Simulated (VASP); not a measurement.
# In2Ag: cell size against the level of theory, part 2 of 3

How close do the usual functionals, with and without dispersion, come to the cell of In2Ag? The start is a cell from a database of measured crystal structures.

VASP 6.6.1, plane waves and PAW; the level of theory is named at each step.

Still holding for the runs below: The k-mesh is coarse for a metal.

So far. Step 2 (Relaxation with PBEsol): It ends with a largest force of 0.007 eV/Å and a pressure of -0.02 GPa. The volume lies -1.5 % from that of the database's start, which holds the thermal and zero-point expansion of its experiment. The conventional cell has a = 6.795 and c = 5.675 Å.

## 3. Relaxation with LDA

This step: LDA; plane waves and PAW (In_d, Ag) (VASP 6.6.1).

LDA, the lowest rung, knows the local density alone.

The input, INCAR:

```
SYSTEM = In2Ag
PREC = Accurate
ENCUT = 520
EDIFF = 1E-06
NELM = 100
ISMEAR = -1
SIGMA = 0.05
LREAL = .FALSE.
ALGO = Normal
GGA = CA
NBANDS = 45
LASPH = .TRUE.
LORBIT = 11
LWAVE = .FALSE.
LCHARG = .FALSE.
KPAR = 2
IBRION = 2
NSW = 60
ISIF = 3
EDIFFG = -0.01
```

The input, POSCAR:

```
In2Ag
1.0
   -3.4405000000      3.4405000000      2.8100000000
    3.4405000000     -3.4405000000      2.8100000000
    3.4405000000      3.4405000000     -2.8100000000
In Ag
4 2
Direct
    0.6563000000      0.1563000000      0.8126000000
    0.1563000000      0.3437000000      0.5000000000
    0.3437000000      0.8437000000      0.1874000000
    0.8437000000      0.6563000000      0.5000000000
    0.2500000000      0.2500000000      0.0000000000
    0.7500000000      0.7500000000      0.0000000000
```

The input, KPOINTS:

```
Automatic mesh
0
Gamma
5 5 5
0 0 0
```

The projector-augmented-wave data sets are In_d and Ag (PBE family, release 64).

Run with:

```
mpirun -np 2 vasp_std
```

Log:

```text
[banner, memory and clock lines left out]
running    2 mpi-ranks, on    1 nodes
 distrk:  each k-point on    1 cores,    2 groups
 distr:  one band on    1 cores,    1 groups

 POSCAR found type information on POSCAR InAg
 POSCAR found :  2 types and       6 ions
 [... a notice as in an earlier step ...]

 LDA part: xc-table for (Slater(with rela. corr.)+CA(PZ))
 , standard interpolation
 POSCAR, INCAR and KPOINTS ok, starting setup
 FFT: planning ... GRIDC
 FFT: planning ... GRID_SOFT
 FFT: planning ... GRID
 WAVECAR not read
 entering main loop
       N       E                     dE             d eps       ncg     rms          rms(c)
DAV:   1     0.788038153491E+03    0.78804E+03   -0.34878E+04  1630   0.225E+03
DAV:   2     0.794042897081E+02   -0.70863E+03   -0.68904E+03  1625   0.563E+02
DAV:   3    -0.181563678108E+02   -0.97561E+02   -0.94615E+02  1734   0.216E+02
DAV:   4    -0.225797821451E+02   -0.44234E+01   -0.43988E+01  1897   0.488E+01
DAV:   5    -0.227333627792E+02   -0.15358E+00   -0.15354E+00  2343   0.804E+00    0.109E+01
DAV:   6    -0.211516353418E+02    0.15817E+01   -0.97112E+00  1770   0.217E+01    0.679E+00
DAV:   7    -0.210205033268E+02    0.13113E+00   -0.72560E-01  1899   0.726E+00    0.324E+00
DAV:   8    -0.209896305356E+02    0.30873E-01   -0.16607E-01  2145   0.338E+00    0.656E-01
DAV:   9    -0.209843307896E+02    0.52997E-02   -0.30541E-02  2101   0.153E+00    0.587E-01
DAV:  10    -0.209839467923E+02    0.38400E-03   -0.27982E-03  1982   0.463E-01    0.281E-01
DAV:  11    -0.209835684449E+02    0.37835E-03   -0.13133E-03  1887   0.307E-01    0.331E-02
DAV:  12    -0.209835783029E+02   -0.98580E-05   -0.13467E-04  2076   0.709E-02    0.198E-02
DAV:  13    -0.209835782243E+02    0.78557E-07   -0.95986E-06  1860   0.179E-02
   1 F= -.20983578E+02 E0= -.20972946E+02  d E =-.209836E+02
 curvature:   0.00 expect dE= 0.000E+00 dE for cont linesearch  0.000E+00
 trial: gam= 0.00000 g(F)=  0.506E-03 g(S)=  0.199E+00 ort = 0.000E+00 (trialstep = 0.100E+01)
 search vector abs. value=  0.200E+00
 bond charge predicted
       N       E                     dE             d eps       ncg     rms          rms(c)
DAV:   1    -0.258124437837E+02   -0.48289E+01   -0.97618E+01  1879   0.102E+02    0.147E+01
DAV:   2    -0.214829416882E+02    0.43295E+01   -0.16164E+01  1807   0.422E+01    0.469E+00
DAV:   3    -0.211240028910E+02    0.35894E+00   -0.10256E+00  2244   0.121E+01    0.173E+00
DAV:   4    -0.210664441411E+02    0.57559E-01   -0.16694E-01  2308   0.404E+00    0.162E+00
DAV:   5    -0.210669200009E+02   -0.47586E-03   -0.72297E-03  1751   0.812E-01    0.158E+00
DAV:   6    -0.210637908438E+02    0.31292E-02   -0.72188E-03  2202   0.967E-01    0.121E+00
DAV:   7    -0.210606816663E+02    0.31092E-02   -0.60565E-03  1998   0.684E-01    0.719E-01
DAV:   8    -0.210607022075E+02   -0.20541E-04   -0.86022E-04  1836   0.246E-01    0.672E-01
DAV:   9    -0.210607446154E+02   -0.42408E-04   -0.24459E-05  2613   0.318E-02    0.702E-01
DAV:  10    -0.210602459882E+02    0.49863E-03   -0.36666E-04  2172   0.239E-01    0.397E-01
DAV:  11    -0.210599594389E+02    0.28655E-03   -0.51475E-04  2207   0.242E-01    0.149E-01
DAV:  12    -0.210599697392E+02   -0.10300E-04   -0.46187E-05  1815   0.537E-02    0.146E-01
DAV:  13    -0.210599494632E+02    0.20276E-04   -0.10986E-05  2234   0.345E-02    0.105E-01
DAV:  14    -0.210599043999E+02    0.45063E-04   -0.57510E-05  2103   0.925E-02    0.629E-02
DAV:  15    -0.210599007238E+02    0.36761E-05   -0.65720E-06  1600   0.165E-02    0.577E-02
DAV:  16    -0.210598935656E+02    0.71582E-05   -0.56003E-06  1981   0.270E-02    0.405E-02
DAV:  17    -0.210598893378E+02    0.42278E-05   -0.14132E-05  2196   0.406E-02    0.253E-02
DAV:  18    -0.210598898717E+02   -0.53388E-06   -0.40714E-06  1467   0.195E-02
   2 F= -.21059890E+02 E0= -.21050939E+02  d E =-.763116E-01
[... from here on, the cycles between the ionic steps are left out ...]
   3 F= -.21066316E+02 E0= -.21057131E+02  d E =-.827376E-01
   4 F= -.21071075E+02 E0= -.21062347E+02  d E =-.475925E-02
   5 F= -.21072079E+02 E0= -.21063450E+02  d E =-.576295E-02
   6 F= -.21072087E+02 E0= -.21063463E+02  d E =-.577116E-02
   7 F= -.21072086E+02 E0= -.21063463E+02  d E =-.576966E-02
   8 F= -.21072220E+02 E0= -.21063586E+02  d E =-.134175E-03
   9 F= -.21072231E+02 E0= -.21063591E+02  d E =-.145952E-03
 curvature:  -0.85 expect dE=-0.121E-03 dE for cont linesearch -0.588E-06
 trial: gam= 0.84506 g(F)=  0.176E-04 g(S)=  0.126E-03 ort =-0.111E-04 (trialstep = 0.858E+00)
 search vector abs. value=  0.250E-03
 bond charge predicted
       N       E                     dE             d eps       ncg     rms          rms(c)
DAV:   1    -0.210728193576E+02   -0.58737E-03   -0.45600E-02  2314   0.129E+00    0.147E-01
DAV:   2    -0.210724120909E+02    0.40727E-03   -0.14222E-03  1869   0.427E-01    0.625E-02
DAV:   3    -0.210723269257E+02    0.85165E-04   -0.18227E-04  2194   0.135E-01    0.265E-02
DAV:   4    -0.210723099805E+02    0.16945E-04   -0.33828E-05  2090   0.501E-02    0.157E-02
DAV:   5    -0.210723092733E+02    0.70719E-06   -0.72362E-06  1733   0.220E-02
  10 F= -.21072309E+02 E0= -.21063662E+02  d E =-.778059E-04
 trial-energy change:   -0.000078  1 .order   -0.000087   -0.000115   -0.000059
 step:   1.7699(harm=  1.7699)  dis= 0.00169  next Energy=   -21.072350 (dE=-0.118E-03)
 reached required accuracy - stopping structural energy minimisation
```

The job ended after 3.4 min (2 MPI ranks of Intel Xeon 6975P-C (Granite Rapids), shared host; peak memory 0.52 GiB; 6.6 min of CPU time).

Parts of OUTCAR (step 3):

```text
 Found     18 irreducible k-points:

   NELECT =      74.0000    total number of electrons

 E-fermi :   8.5032

 k-point     1 :       0.0000    0.0000    0.0000
  band No.  band energies     occupation
    ...
     35       7.2180      2.00000
     36       7.5554      2.00000
     37       7.9484      1.99997
     38       7.9484      1.99997
     39       8.1826      1.99672
     40       8.8528      0.00183
     41       8.8528      0.00183
     42       9.3593      0.00000
     43      10.9269      0.00000
     44      14.1637      0.00000
    ...

 k-point     2 :       0.2000    0.0000   -0.0000
  band No.  band energies     occupation
    ...
     34       5.6480      2.00000
     35       6.4461      2.00000
     36       6.7219      2.00000
     37       7.8617      1.99999
     38       8.5476      0.58230
     39       8.7253      0.02325
     40       9.9506      0.00000
     41      10.4933      0.00000
     42      11.3306      0.00000
     43      12.3119      0.00000
    ...

  Total       -0.0371371     -0.0371371     -0.0564392      0.0000000     -0.0000000      0.0000000
  in kB       -0.4708944     -0.4708944     -0.7156416      0.0000000     -0.0000000      0.0000000
  external PRESSURE =      -0.5524768 kB  Pullay stress =       0.0000000 kB

  energy-cutoff  :      520.00
  volume of cell :      126.36
      direct lattice vectors                 reciprocal lattice vectors
    -3.358079601  3.358079601  2.801261461     0.000000000  0.148894624  0.178491014
     3.358079601 -3.358079601  2.801261461     0.148894624  0.000000000  0.178491014
     3.358079601  3.358079601 -2.801261461     0.148894624  0.148894624  0.000000000

 POSITION                                       TOTAL-FORCE (eV/Angst)
 -----------------------------------------------------------------------------------
      1.04070      4.39878      0.00000        -0.003522     -0.003522     -0.000000
      2.31738      1.04070      0.00000         0.003522     -0.003522      0.000000
      2.31738     -1.04070      2.80126         0.003522      0.003522      0.000000
      1.04070      2.31738      2.80126        -0.003522      0.003522      0.000000
      0.00000      0.00000      1.40063        -0.000000     -0.000000      0.000000
      0.00000      0.00000      4.20189         0.000000     -0.000000      0.000000
 -----------------------------------------------------------------------------------
    total drift:                                0.000000      0.000000     -0.000000

  FREE ENERGIE OF THE ION-ELECTRON SYSTEM (eV)
  ---------------------------------------------------
  free  energy   TOTEN  =       -21.0723092733 eV

  energy  without entropy=      -21.0550145992  energy(sigma->0) =      -21.06366194

 total charge
# of ion       s       p       d       tot
------------------------------------------
    1        0.954   0.602   9.867  11.423
    2        0.954   0.602   9.867  11.423
    3        0.954   0.602   9.867  11.423
    4        0.954   0.602   9.867  11.423
    5        0.451   0.389   9.116   9.957
    6        0.451   0.389   9.116   9.957
--------------------------------------------------
tot          4.717   3.187  57.702  65.605

[... 9 parts as in an earlier step ...]

[... 5 further parts left out ...]
```

CONTCAR:

```
In2Ag
   1.00000000000000
    -3.3580796006252789    3.3580796006252789    2.8012614607810615
     3.3580796006252789   -3.3580796006252789    2.8012614607810615
     3.3580796006252789    3.3580796006252789   -2.8012614607810615
  In              Ag
     4     2
Direct
     0.6549546236869226    0.1549546236869226    0.8099092473738452
     0.1549546236869226    0.3450453763130774    0.5000000000000000
     0.3450453763130774    0.8450453763130774    0.1900907526261549
     0.8450453763130774    0.6549546236869226    0.5000000000000000
     0.2500000000000000    0.2500000000000000    0.0000000000000000
     0.7500000000000000    0.7500000000000000    0.0000000000000000
```

The PAW data sets were made with PBE, though LDA sets exist; this is a small mismatch.

The steps of the relaxation:

| step | energy less that of the first step (eV) | largest force (eV/Å) | pressure (GPa) | volume (Å³) |
| --- | --- | --- | --- | --- |
| 1 | 0.0000 | 0.0512 | -3.36 | 133.05 |
| 2 | -0.0763 | 0.1077 | 1.24 | 124.30 |
| 3 | -0.0827 | 0.0964 | 0.18 | 126.05 |
| 4 | -0.0875 | 0.0536 | 0.11 | 126.13 |
| 5 | -0.0885 | 0.0245 | 0.06 | 126.18 |
| 6 | -0.0885 | 0.0217 | 0.07 | 126.19 |
| 7 | -0.0885 | 0.0198 | 0.06 | 126.19 |
| 8 | -0.0886 | 0.0132 | -0.03 | 126.35 |
| 9 | -0.0887 | 0.0095 | -0.09 | 126.43 |
| 10 | -0.0887 | 0.0050 | -0.06 | 126.36 |

| conventional cell, symmetrised | before | after | change |
| --- | --- | --- | --- |
| a (Å) | 6.881 | 6.716 | -2.4 % |
| b (Å) | 6.881 | 6.716 | -2.4 % |
| c (Å) | 5.620 | 5.603 | -0.3 % |
| volume (Å³/atom) | 22.17 | 21.06 | -5.0 % |

The atoms that moved most (Å, as changes of fractional coordinates times the final cell):

```csv
atom,dx,dy,dz,length
In2,0.009,-0.009,0.000,0.013
In4,-0.009,0.009,0.000,0.013
In3,0.009,0.009,0.000,0.013
In1,-0.009,-0.009,0.000,0.013
```

Final coordinates:

```cif
data_structure
_symmetry_space_group_name_H-M 'P 1'
_symmetry_Int_Tables_number 1
_cell_length_a 5.5137
_cell_length_b 5.5137
_cell_length_c 5.5137
_cell_angle_alpha 104.959
_cell_angle_beta 104.959
_cell_angle_gamma 118.931
_cell_volume 126.36
loop_
_atom_site_label
_atom_site_type_symbol
_atom_site_fract_x
_atom_site_fract_y
_atom_site_fract_z
_atom_site_occupancy
In1 In 0.65495 0.15495 0.80991 1
In2 In 0.15495 0.34505 0.50000 1
In3 In 0.34505 0.84505 0.19009 1
In4 In 0.84505 0.65495 0.50000 1
Ag5 Ag 0.25000 0.25000 0.00000 1
Ag6 Ag 0.75000 0.75000 0.00000 1
```

Numbers from this step:

```
free energy (TOTEN)             : -21.07 eV
energy at zero smearing         : -21.06 eV
Fermi energy                    : 8.503 eV
pressure                        : -0.05525 GPa
SCF cycles over all ionic steps : 79
```

It ends at 21.06 Å³/atom, -5.0 % from the start, with -0.06 GPa left. The conventional cell has a = 6.716 and c = 5.603 Å.

## 4. Relaxation with PBE

This step: PBE; plane waves and PAW (In_d, Ag) (VASP 6.6.1).

PBE, the usual starting point, adds the gradient of the density.

INCAR, as its differences from that of step 3:

```diff
@@ -9,3 +9,3 @@
 ALGO = Normal
-GGA = CA
+GGA = PE
 NBANDS = 45
```

POSCAR is that of step 3.

KPOINTS is that of step 3.

Run with:

```
mpirun -np 2 vasp_std
```

Log:

```text
[banner, memory and clock lines left out]
running    2 mpi-ranks, on    1 nodes
[...]
LDA part: xc-table for (Slater+PW92), standard interpolation
 POSCAR, INCAR and KPOINTS ok, starting setup
[...]
entering main loop
       N       E                     dE             d eps       ncg     rms          rms(c)
DAV:   1     0.793196636075E+03    0.79320E+03   -0.35032E+04  1630   0.226E+03
DAV:   2     0.851955493910E+02   -0.70800E+03   -0.68843E+03  1625   0.568E+02
DAV:   3    -0.122550112085E+02   -0.97451E+02   -0.94628E+02  1695   0.215E+02
DAV:   4    -0.167294063221E+02   -0.44744E+01   -0.44474E+01  1876   0.488E+01
[...]
DAV:  11    -0.158344740199E+02    0.54875E-06   -0.25138E-04  2138   0.120E-01    0.235E-02
DAV:  12    -0.158344773224E+02   -0.33025E-05   -0.37160E-05  1985   0.365E-02    0.954E-03
DAV:  13    -0.158344770318E+02    0.29065E-06   -0.11797E-06  1169   0.718E-03
   1 F= -.15834477E+02 E0= -.15823556E+02  d E =-.158345E+02
[... from here on, the cycles between the ionic steps are left out ...]
   2 F= -.15920308E+02 E0= -.15910222E+02  d E =-.858305E-01
   3 F= -.15921420E+02 E0= -.15911315E+02  d E =-.869429E-01
   4 F= -.15924891E+02 E0= -.15915171E+02  d E =-.347156E-02
   5 F= -.15926153E+02 E0= -.15916696E+02  d E =-.473300E-02
   6 F= -.15926224E+02 E0= -.15916834E+02  d E =-.480447E-02
[...]
reached required accuracy - stopping structural energy minimisation
```

Wall time 2.2 min (2 MPI ranks); peak memory 0.6 GiB.

From OUTCAR (step 4):

```text
  Total        0.0008296      0.0008296      0.0321009      0.0000000      0.0000000      0.0000000
  in kB        0.0094410      0.0094410      0.3652948      0.0000000      0.0000000      0.0000000
  external PRESSURE =       0.1280590 kB  Pullay stress =       0.0000000 kB

 POSITION                                       TOTAL-FORCE (eV/Angst)
 -----------------------------------------------------------------------------------
      1.08088      4.55661      0.00000         0.005993      0.005993      0.000000
      2.39484      1.08088      0.00000        -0.005993      0.005993      0.000000
      2.39484     -1.08088      2.91363        -0.005993     -0.005993     -0.000000
      1.08088      2.39484      2.91363         0.005993     -0.005993      0.000000
      3.47572      3.47572     -1.45681        -0.000000      0.000000     -0.000000
      3.47572      3.47572      1.45681         0.000000      0.000000     -0.000000
 -----------------------------------------------------------------------------------
    total drift:                                0.000000      0.000000     -0.000000

  FREE ENERGIE OF THE ION-ELECTRON SYSTEM (eV)
  ---------------------------------------------------
  free  energy   TOTEN  =       -15.9262243615 eV

  energy  without entropy=      -15.9074431116  energy(sigma->0) =      -15.91683374

[... 2 parts as in an earlier step ...]

[... 2 further parts left out ...]
[key lines of the parts left out:]
E-fermi :   7.5231
```

The steps of the relaxation:

```csv
step,energy less that of the first step (eV),largest force (eV/Å),pressure (GPa),volume (Å³)
1,0.0000,0.1274,3.36,133.05
2,-0.0858,0.0108,-0.48,142.20
3,-0.0869,0.0221,-0.13,141.18
4,-0.0904,0.0082,-0.06,141.00
5,-0.0917,0.0046,0.00,140.84
6,-0.0917,0.0085,0.01,140.79
```

```csv
"conventional cell, symmetrised",before,after,change
a (Å),6.881,6.951,+1.0 %
b (Å),6.881,6.951,+1.0 %
c (Å),5.620,5.827,+3.7 %
volume (Å³/atom),22.17,23.47,+5.8 %
```

Final coordinates:

```cif
data_structure
_symmetry_space_group_name_H-M 'P 1'
_symmetry_Int_Tables_number 1
_cell_length_a 5.7141
_cell_length_b 5.7141
_cell_length_c 5.7141
_cell_angle_alpha 105.070
_cell_angle_beta 105.070
_cell_angle_gamma 118.685
_cell_volume 140.79
loop_
_atom_site_label
_atom_site_type_symbol
_atom_site_fract_x
_atom_site_fract_y
_atom_site_fract_z
_atom_site_occupancy
In1 In 0.65549 0.15549 0.81098 1
In2 In 0.15549 0.34451 0.50000 1
In3 In 0.34451 0.84451 0.18902 1
In4 In 0.84451 0.65549 0.50000 1
Ag5 Ag 0.25000 0.25000 0.00000 1
Ag6 Ag 0.75000 0.75000 0.00000 1
```

It ends at 23.47 Å³/atom, +5.8 % from the start, with 0.01 GPa left. The conventional cell has a = 6.951 and c = 5.827 Å.

## 5. Relaxation with r2SCAN

This step: r2SCAN; plane waves and PAW (In_d, Ag) (VASP 6.6.1).

r2SCAN adds the kinetic-energy density, costs more than a GGA and is run with LASPH.

INCAR, as its differences from that of step 4:

```diff
@@ -9,5 +9,5 @@
 ALGO = Normal
-GGA = PE
+METAGGA = R2SCAN
+LASPH = .TRUE.
 NBANDS = 45
-LASPH = .TRUE.
 LORBIT = 11
```

POSCAR is that of step 4.

KPOINTS is that of step 4.

Run with:

```
mpirun -np 2 vasp_std
```

Log:

```text
[banner, memory and clock lines left out]
running    2 mpi-ranks, on    1 nodes
[...]
[... a notice as in an earlier step ...]

 LDA part: xc-table for (None), standard interpolation
 POSCAR, INCAR and KPOINTS ok, starting setup
[...]
entering main loop
       N       E                     dE             d eps       ncg     rms          rms(c)
DAV:   1     0.684380323955E+03    0.68438E+03   -0.35974E+04  1625   0.232E+03
DAV:   2    -0.440396869334E+02   -0.72842E+03   -0.70824E+03  1625   0.580E+02
DAV:   3    -0.145881452448E+03   -0.10184E+03   -0.98896E+02  1711   0.223E+02
DAV:   4    -0.150575482645E+03   -0.46940E+01   -0.46667E+01  1892   0.505E+01
[...]
DAV:  13    -0.133271182036E+03    0.70170E-05   -0.18611E-04  2022   0.119E-01    0.764E-02
DAV:  14    -0.133271179089E+03    0.29475E-05   -0.47918E-05  1814   0.558E-02    0.130E-02
DAV:  15    -0.133271179559E+03   -0.47035E-06   -0.36921E-06  1445   0.190E-02
   1 F= -.13327118E+03 E0= -.13326110E+03  d E =-.133271E+03
[... from here on, the cycles between the ionic steps are left out ...]
   2 F= -.13328985E+03 E0= -.13328090E+03  d E =-.186675E-01
   3 F= -.13329008E+03 E0= -.13328117E+03  d E =-.188968E-01
   4 F= -.13329374E+03 E0= -.13328503E+03  d E =-.366226E-02
   5 F= -.13329395E+03 E0= -.13328527E+03  d E =-.387594E-02
[...]
reached required accuracy - stopping structural energy minimisation
```

Elapsed: 6.8 min, on 2 MPI ranks; peak memory 0.63 GiB.

Parts of OUTCAR (step 5):

```text
  Total       -0.0084241     -0.0084241     -0.0201297      0.0000000      0.0000000      0.0000000
  in kB       -0.0997870     -0.0997870     -0.2384463      0.0000000      0.0000000      0.0000000
  external PRESSURE =      -0.1460068 kB  Pullay stress =       0.0000000 kB

 POSITION                                       TOTAL-FORCE (eV/Angst)
 -----------------------------------------------------------------------------------
      1.06508      4.49687     -0.00000        -0.005695     -0.005695     -0.000000
      2.36671      1.06508      0.00000         0.005695     -0.005695     -0.000000
      2.36671     -1.06508      2.87115         0.005695      0.005695     -0.000000
      1.06508      2.36671      2.87115        -0.005695      0.005695      0.000000
      0.00000      0.00000      1.43558         0.000000      0.000000     -0.000000
      0.00000      0.00000      4.30673         0.000000      0.000000     -0.000000
 -----------------------------------------------------------------------------------
    total drift:                               -0.000000      0.000000      0.000000

  FREE ENERGIE OF THE ION-ELECTRON SYSTEM (eV)
  ---------------------------------------------------
  free  energy   TOTEN  =      -133.2939523347 eV

  energy  without entropy=     -133.2765881405  energy(sigma->0) =     -133.28527024

[... 2 parts as in an earlier step ...]

[... 2 further parts left out ...]
[key lines of the parts left out:]
E-fermi :   7.9592
```

The steps of the relaxation:

```csv
step,energy less that of the first step (eV),largest force (eV/Å),pressure (GPa),volume (Å³)
1,0.0000,0.1274,1.02,133.05
2,-0.0187,0.0523,-0.26,135.77
3,-0.0189,0.0434,-0.39,136.09
4,-0.0226,0.0166,-0.09,135.44
5,-0.0228,0.0081,-0.01,135.26
```

```
conventional cell, symmetrised  before  after  change
                         a (Å)   6.881  6.864  -0.3 %
                         b (Å)   6.881  6.864  -0.3 %
                         c (Å)   5.620  5.742  +2.2 %
              volume (Å³/atom)   22.17  22.54  +1.7 %
```

The atoms that moved most (Å, as changes of fractional coordinates times the final cell):

| atom | dx | dy | dz | length |
| --- | --- | --- | --- | --- |
| In2 | 0.008 | -0.008 | 0.000 | 0.011 |
| In4 | -0.008 | 0.008 | 0.000 | 0.011 |
| In1 | -0.008 | -0.008 | 0.000 | 0.011 |
| In3 | 0.008 | 0.008 | 0.000 | 0.011 |

The relaxed structure:

```xyz
6
Lattice="-3.4318 3.4318 2.8712 3.4318 -3.4318 2.8712 3.4318 3.4318 -2.8712" Properties=species:S:1:pos:R:3 pbc="T T T"
In    1.0651    4.4969    0.0000
In    2.3667    1.0651    0.0000
In    2.3667   -1.0651    2.8712
In    1.0651    2.3667    2.8712
Ag    0.0000    0.0000    1.4356
Ag    0.0000    0.0000    4.3067
```

It ends at 22.54 Å³/atom, +1.7 % from the start, with -0.01 GPa left. The conventional cell has a = 6.864 and c = 5.742 Å.

(Part 2 of 3 ends here.)

[Lines on the potential files, build, host, timing and source positions are cut from VASP's logs without a mark.]

[Logs are printed without paths, hosts, clocks, repeated set-up lines and the standing remarks that a program may print on its own settings, such as how far it seeks lower states.]

[Hosts, paths, dates, database ids (printed as entryN), source tags and the programs' standing remarks are cut or masked in the printed files.]

[A measured line is paired with the nearest computed mode of its activity, which favours agreement.]

[In band tables of VASP the shares of atoms and orbitals are scaled to a sum of 1 inside the atoms' spheres.]
